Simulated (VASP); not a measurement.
# PbSe (Cmcm) in VASP: further runs

The runs below take PbSe through single point, with LDA.

Program: VASP 6.6.1. These are calculated values, not measurements. Logs are shortened: lines on timing, memory, paths and dates and some standing lists are left out, and cuts for length are marked.

## Step 1: The cell of the first run

It takes space group Cmcm (No. 63, orthorhombic). The conventional cell has a = 4.114 Å, b = 11.305 Å, c = 4.317 Å, α = 90.00°, β = 90.00°, γ = 90.00°. Pb (site symmetry m2m) has 7 Se at 2.78 to 3.53 Å and 2 Pb at 3.52 Å within 3.7 Å. Se (site symmetry m2m) has 7 Pb at 2.78 to 3.53 Å and 2 Se at 3.67 Å within 3.7 Å.

## Step 2: Single point, LDA (volume scaled by 0.94, then relaxed in part)

The input, INCAR:

```
SYSTEM = PbSe
PREC = Accurate
ENCUT = 520
EDIFF = 1E-6
ISMEAR = 0
SIGMA = 0.02
LREAL = .FALSE.
LASPH = .TRUE.
NELM = 100
ALGO = Normal
ISIF = 2
LWAVE = .FALSE.
LCHARG = .TRUE.
GGA = CA
LELF = .TRUE.
LVHAR = .TRUE.
NBANDS = 28
```

The input, KPOINTS:

```
Automatic mesh
0
G
  8 8 6
  0 0 0
```

The input, POSCAR:

```
PbSe
1.0
    2.0568319199     -5.6527377114      0.0000000000
    2.0568319199      5.6527377114      0.0000000000
    0.0000000000      0.0000000000      4.3173632841
Pb Se
2 2
Direct
    0.6227134443      0.3772865557      0.7500000000
    0.3772865557      0.6227134443      0.2500000000
    0.8686000880      0.1313999120      0.7500000000
    0.1313999120      0.8686000880      0.2500000000
```

Potentials or basis: VASP PAW LDA potentials, release 64 (Pb_d, Se).

Launch:

```console
$ cat potpaw_LDA.64/Pb_d/POTCAR potpaw_LDA.64/Se/POTCAR > POTCAR
$ mpirun -np 1 vasp_std > vasp.out
```

OUTCAR:

```text
SYSTEM = PbSe
   PREC = Accurate
   ENCUT = 520
   EDIFF = 1E-6
   ISMEAR = 0
   LREAL = .FALSE.
   LASPH = .TRUE.
   NELM = 100
   ISIF = 2
   GGA = CA

 ion  position               nearest neighbor table
   1  0.623  0.377  0.750-   3 2.78   4 2.98   4 2.98   4 2.98   4 2.98   2 3.52   2 3.52
   2  0.377  0.623  0.250-   4 2.78   3 2.98   3 2.98   3 2.98   3 2.98   1 3.52   1 3.52
   3  0.869  0.131  0.750-   1 2.78   2 2.98   2 2.98   2 2.98   2 2.98
   4  0.131  0.869  0.250-   2 2.78   1 2.98   1 2.98   1 2.98   1 2.98

  LATTYP: Found a base centered orthorhombic cell.
 ALAT       =     4.1136638398
 B/A-ratio  =     2.7482740115
 C/A-ratio  =     1.0495177662

  Lattice vectors:

 A1 = (   2.0568319199,  -5.6527377114,   0.0000000000)
 A2 = (   2.0568319199,   5.6527377114,   0.0000000000)
 A3 = (   0.0000000000,   0.0000000000,   4.3173632841)

Analysis of symmetry for initial positions (statically):
=====================================================================
 Subroutine PRICEL returns:
 Original cell was already a primitive cell.

 Routine SETGRP: Setting up the symmetry group for a
 base centered orthorhombic supercell.

 Subroutine GETGRP returns: Found  8 space group operations
 (whereof  4 operations were pure point group operations)
 out of a pool of  8 trial point group operations.

The static configuration has the point symmetry C_2h.
 The point group associated with its full space group is D_2h.

Analysis of symmetry for dynamics (positions and initial velocities):
=====================================================================
 Subroutine PRICEL returns:
 Original cell was already a primitive cell.

 Routine SETGRP: Setting up the symmetry group for a
 base centered orthorhombic supercell.

 Subroutine GETGRP returns: Found  8 space group operations
 (whereof  4 operations were pure point group operations)
 out of a pool of  8 trial point group operations.

The dynamic configuration has the point symmetry C_2h.
 The point group associated with its full space group is D_2h.

 Subroutine INISYM returns: Found  8 space group operations
 (whereof  4 operations are pure point group operations),
 and found     1 'primitive' translations

----------------------------------------------------------------------------------------

                                     Primitive cell

  volume of cell :     100.3936

  direct lattice vectors                    reciprocal lattice vectors
     2.056831920 -5.652737711  0.000000000     0.243092299 -0.088452715  0.000000000
     2.056831920  5.652737711  0.000000000     0.243092299  0.088452715  0.000000000
     0.000000000  0.000000000  4.317363284     0.000000000  0.000000000  0.231622853

  length of vectors
     6.015313889  6.015313889  4.317363284     0.258684651  0.258684651  0.231622853

  position of ions in fractional coordinates (direct lattice)
     0.622713444  0.377286556  0.750000000
     0.377286556  0.622713444  0.250000000
     0.868600088  0.131399912  0.750000000
     0.131399912  0.868600088  0.250000000

  ion indices of the primitive-cell ions
   primitive index   ion index
                 1           1
                 2           2
                 3           3
                 4           4

----------------------------------------------------------------------------------------

 KPOINTS: Automatic mesh

Automatic generation of k-mesh.
 Grid dimensions read from file:
 generate k-points for:    8    8    6

 Generating k-lattice:

  Cartesian coordinates                     Fractional coordinates (reciprocal lattice)
     0.030386537 -0.011056589  0.000000000     0.125000000 -0.000000000  0.000000000
     0.030386537  0.011056589  0.000000000    -0.000000000  0.125000000  0.000000000
     0.000000000  0.000000000  0.038603809     0.000000000  0.000000000  0.166666667

  Length of vectors
     0.032335581  0.032335581  0.038603809

  Shift w.r.t. Gamma in fractional coordinates (k-lattice)
     0.000000000  0.000000000  0.000000000

 Subroutine IBZKPT returns following result:
 ===========================================

 Found     84 irreducible k-points:

 Following reciprocal coordinates:
            Coordinates               Weight
  0.000000  0.000000  0.000000      1.000000
  0.125000  0.000000  0.000000      4.000000
  0.250000  0.000000  0.000000      4.000000
  0.375000  0.000000  0.000000      4.000000
  0.500000  0.000000  0.000000      2.000000
  0.125000  0.125000  0.000000      2.000000
[... 16 lines left out ...]
  0.125000  0.000000  0.166667      8.000000
  0.250000  0.000000  0.166667      8.000000
 [... further k-points ...]
   k-points           NKPTS =     84   k-points in BZ     NKDIM =     84   number of bands    NBANDS=     28
   number of dos      NEDOS =    301   number of ions     NIONS =      4
   total plane-waves  NPLWV =  73728
   dimension x,y,z NGX =    48 NGY =   48 NGZ =   32
   dimension x,y,z NGXF=    96 NGYF=   96 NGZF=   64
   ions per type =               2   2
   NGX,Y,Z   is equivalent  to a cutoff of  13.27, 13.27, 12.32 a.u.
   NGXF,Y,Z  is equivalent  to a cutoff of  26.53, 26.53, 24.64 a.u.
 SYSTEM =  PbSe
   PREC   = accura    normal or accurate (medium, high low for compatibility)
   ISTART =      0    job   : 0-new  1-cont  2-samecut
   ICHARG =      2    charge: 1-file 2-atom 10-const
   ISPIN  =      1    spin polarized calculation?
   LNONCOLLINEAR =      F non collinear calculations
   LSORBIT =      F    spin-orbit coupling
   LASPH  =      T    aspherical Exc in radial PAW
   ENCUT  =  520.0 eV  38.22 Ry    6.18 a.u.  11.18 11.18  8.03*2*pi/ulx,y,z
   NELM   =    100;   NELMIN=  2; NELMDL= -5     # of ELM steps
   EDIFF  = 0.1E-05   stopping-criterion for ELM
   LREAL  =      F    real-space projection
   EDIFFG = 0.1E-04   stopping-criterion for IOM
   NSW    =      0    number of steps for IOM
   IBRION =     -1    ionic relax: 0-MD 1-quasi-New 2-CG
   NFREE  =      0    steps in history (QN), initial steepest desc. (CG)
   ISIF   =      2    stress and relaxation
   ISYM   =      2    0-nonsym 1-usesym 2-fastsym
   POTIM  = 0.5000    time-step for ionic-motion
   TEBEG  =    0.0;   TEEND  =   0.0 temperature during run
   PSTRESS=    0.0 pullay stress
   NELECT =      40.0000    total number of electrons
   NUPDOWN=      -1.0000    fix difference up-down
   EMIN   =  10.00;   EMAX   =-10.00  energy-range for DOS
   EFERMI =   0.00;   METHOD = LEGACY
   ISMEAR =     0;   SIGMA  =   0.02  broadening in eV -4-tet -1-fermi 0-gaus
   EFERMI_NEDOS =   21; number of points for ismear=-14 and -15
   IALGO  =     38    algorithm
   IMIX   =      4    mixing-type and parameters
     AMIX     =   0.40;   BMIX     =  1.00
     AMIX_MAG =   1.60;   BMIX_MAG =  1.00
  volume/ion in A,a.u.               =      25.10       169.37
  Fermi-wavevector in a.u.,A,eV,Ry     =   1.204646  2.276451 19.744391  1.451172
  Thomas-Fermi vector in A             =   2.340365
   LORBIT       =      0    0 simple, 1 ext, 2 COOP (PROOUT), +10 PAW based schemes
   GGA     = CA    functional components
   LHFCALC =     F    Hartree Fock is set to
   AEXX    =    0.0000 exact exchange contribution
   IVDW    =     0    specifies the selected vdW correction
   LEPSILON=     F    determine dielectric tensor
   LRPA    =     F    only Hartree local field effects (RPA)
 non-spin polarized calculation
 Gauss-broadening in eV      SIGMA  =   0.02
  energy-cutoff  :      520.00
  volume of cell :      100.39
 maximum number of plane-waves:      2728
 NGX is ok and might be reduce to    48
   NGX = 23   NGY = 23   NGZ = 17

 number of electron      40.0000006 magnetization

 Free energy of the ion-electron system (eV)
  ---------------------------------------------------
  ext. energy  EPLUGINS =         0.00000000
  ---------------------------------------------------
  free energy    TOTEN  =       -18.67732653 eV

  energy without entropy =      -18.67732653  energy(sigma->0) =      -18.67732653

 E-fermi :   6.1366     XC(G=0): -10.5061

 val. band max:        6.0217582303   @ k =   0.0000   0.0000   0.5000
 cond. band min:       6.7087707630   @ k =   0.3750   0.3750   0.0000
 fundamental gap:      0.6870125327
 Fermi energy:         6.1365756324

 k-point     1 :       0.0000    0.0000    0.0000
  band No.  band energies     occupation
      1     -10.7480      2.00000
      2     -10.6232      2.00000
      3     -10.5977      2.00000
      4     -10.5508      2.00000
      5     -10.5355      2.00000
      6     -10.5264      2.00000
[... 20 lines left out ...]
     27      12.1201      0.00000
     28      12.4904      0.00000

 k-point     2 :       0.1250    0.0000    0.0000
  band No.  band energies     occupation
      1     -10.7339      2.00000
      2     -10.6209      2.00000
      3     -10.5918      2.00000
      4     -10.5437      2.00000
      5     -10.5417      2.00000
      6     -10.5301      2.00000
[... 20 lines left out ...]
     27      12.3040      0.00000
     28      12.6460      0.00000

 k-point     3 :       0.2500    0.0000    0.0000
  band No.  band energies     occupation
      1     -10.6981      2.00000
      2     -10.6155      2.00000
      3     -10.5809      2.00000
      4     -10.5629      2.00000
      5     -10.5387      2.00000
      6     -10.5357      2.00000
[... 20 lines left out ...]
     27      12.7261      0.00000
     28      13.1112      0.00000

 k-point     4 :       0.3750    0.0000    0.0000
  band No.  band energies     occupation
      1     -10.6555      2.00000
      2     -10.6108      2.00000
      3     -10.5826      2.00000
      4     -10.5800      2.00000
      5     -10.5491      2.00000
      6     -10.5455      2.00000
[... 578 lines left out ...]
     27      11.7874      0.00000
     28      13.9368      0.00000

 k-point    23 :       0.1250    0.0000    0.1667
  band No.  band energies     occupation
      1     -10.7146      2.00000
      2     -10.6150      2.00000
      3     -10.5931      2.00000
      4     -10.5609      2.00000
      5     -10.5522      2.00000
      6     -10.5311      2.00000
[... 20 lines left out ...]
     27      12.3442      0.00000
     28      13.7530      0.00000

 k-point    24 :       0.2500    0.0000    0.1667
  band No.  band energies     occupation
      1     -10.6917      2.00000
      2     -10.6134      2.00000
      3     -10.5950      2.00000
      4     -10.5693      2.00000
      5     -10.5604      2.00000
      6     -10.5210      2.00000
[... 20 lines left out ...]
     27      13.1728      0.00000
     28      13.8493      0.00000

 [... further k-points ...]

------------------------ aborting loop because EDIFF is reached ----------------------------------------

  FORCE on cell =-STRESS in cart. coord.  units (eV):
  Direction    XX          YY          ZZ          XY          YZ          ZX
  --------------------------------------------------------------------------------------
  -------------------------------------------------------------------------------------
  Total        2.2176553      2.2083012      2.2038190      0.0000000      0.0000000      0.0000000
  in kB       35.3914538     35.2421710     35.1706403      0.0000000      0.0000000      0.0000000
  external PRESSURE =      35.2680884 kB  Pullay stress =       0.0000000 kB

 VOLUME and BASIS-vectors are now :
 -----------------------------------------------------------------------------
  energy-cutoff  :      520.00
  volume of cell :      100.39
      direct lattice vectors                 reciprocal lattice vectors
     2.056831920 -5.652737711  0.000000000     0.243092299 -0.088452715  0.000000000
     2.056831920  5.652737711  0.000000000     0.243092299  0.088452715  0.000000000
     0.000000000  0.000000000  4.317363284     0.000000000  0.000000000  0.231622853

 POSITION                                       TOTAL-FORCE (eV/Angst)
 -----------------------------------------------------------------------------------
      2.05683     -1.38733      3.23802         0.000000      0.022004      0.000000
      2.05683      1.38733      1.07934         0.000000     -0.022004     -0.000000
      2.05683     -4.16720      3.23802         0.000000     -0.009151     -0.000000
      2.05683      4.16720      1.07934         0.000000      0.009151      0.000000
 -----------------------------------------------------------------------------------
    total drift:                               -0.000000     -0.000000      0.000000

  FREE ENERGIE OF THE ION-ELECTRON SYSTEM (eV)
  ---------------------------------------------------
  free  energy   TOTEN  =       -18.6773265275 eV

  energy  without entropy=      -18.6773265275  energy(sigma->0) =      -18.67732653
```

It took 2.9 min on 1 thread of AMD EPYC 9R45 (Zen 5), shared host; peak memory 0.32 GiB.

What came out:

```
Free energy            : -18.6773 eV
Pressure               : 3.5 GPa
Largest force          : 0.022 eV/Å
Band gap on the k mesh : 0.69 eV, indirect (least direct gap 0.83 eV)
```

Forces on the atoms (eV/Å):
```
Pb   0.000  0.022  0.000
Pb   0.000 -0.022  0.000
Se   0.000 -0.009  0.000
Se   0.000  0.009  0.000
```

Caveat: spin-orbit coupling is left out, which moves the levels of the heavy elements.

## Step 3: Single point, LDA (volume scaled by 0.97, then relaxed in part)

The input, INCAR:

```
PREC = Accurate ; ENCUT = 520
EDIFF = 1E-6 ; ISMEAR = 0
SIGMA = 0.02 ; LREAL = F
LASPH = T ; NELM = 60
ALGO = Normal ; ISIF = 2
LWAVE = F ; LCHARG = F
NBANDS = 28
```

The input, KPOINTS:

```
regular mesh
0
Gamma
  8 8 6
```

The input, POSCAR:

```
PbSe
1.0
    2.0781253098     -5.7370909851      0.0000000000
    2.0781253098      5.7370909851      0.0000000000
    0.0000000000      0.0000000000      4.3446684818
Pb Se
2 2
Direct
    0.6243828986      0.3756171014      0.7500000000
    0.3756171014      0.6243828986      0.2500000000
    0.8676602006      0.1323397994      0.7500000000
    0.1323397994      0.8676602006      0.2500000000
```

Potentials or basis: VASP PAW LDA potentials, release 64 (Pb_d, Se).

Launch:

```console
$ cat potpaw_LDA.64/Pb_d/POTCAR potpaw_LDA.64/Se/POTCAR > POTCAR
$ mpirun -np 1 vasp_std > vasp.out
```

Run time: 2.7 min. Hardware: 1 thread of AMD EPYC 9R45 (Zen 5), shared host; peak memory 0.32 GiB.

Results (log left out):

```yaml
Free_energy: -18.7283 eV
Pressure: 1.6 GPa
Largest_force: 0.022 eV/Å
Band_gap_on_the_k_mesh: 0.74 eV, indirect (least direct gap 0.89 eV)
```

Forces on the atoms (eV/Å):
```
Pb   0.000  0.022  0.000
Pb   0.000 -0.022  0.000
Se   0.000 -0.011  0.000
Se   0.000  0.011  0.000
```

Levels at points of the mesh, in eV from the valence-band top:
```
           k point  band 18  band 19  band 20  band 21  band 22  band 23
(0.00, 0.00, 0.00)    -2.13    -1.63    -0.75     4.11     4.22     4.80
(0.50, 0.00, 0.00)    -1.15    -0.74    -0.33     1.27     1.27     1.41
(0.50, 0.50, 0.00)    -1.50    -1.34    -0.94     0.96     4.01     4.13
(0.00, 0.00, 0.50)    -1.13     0.00     0.00     1.22     1.22     2.06
(0.50, 0.00, 0.50)    -3.89    -1.43    -1.43     2.88     2.88     5.77
(0.50, 0.50, 0.50)    -0.96    -0.68    -0.68     1.24     1.24     2.80
```

Caveat: spin-orbit coupling is left out, which moves the levels of the heavy elements.
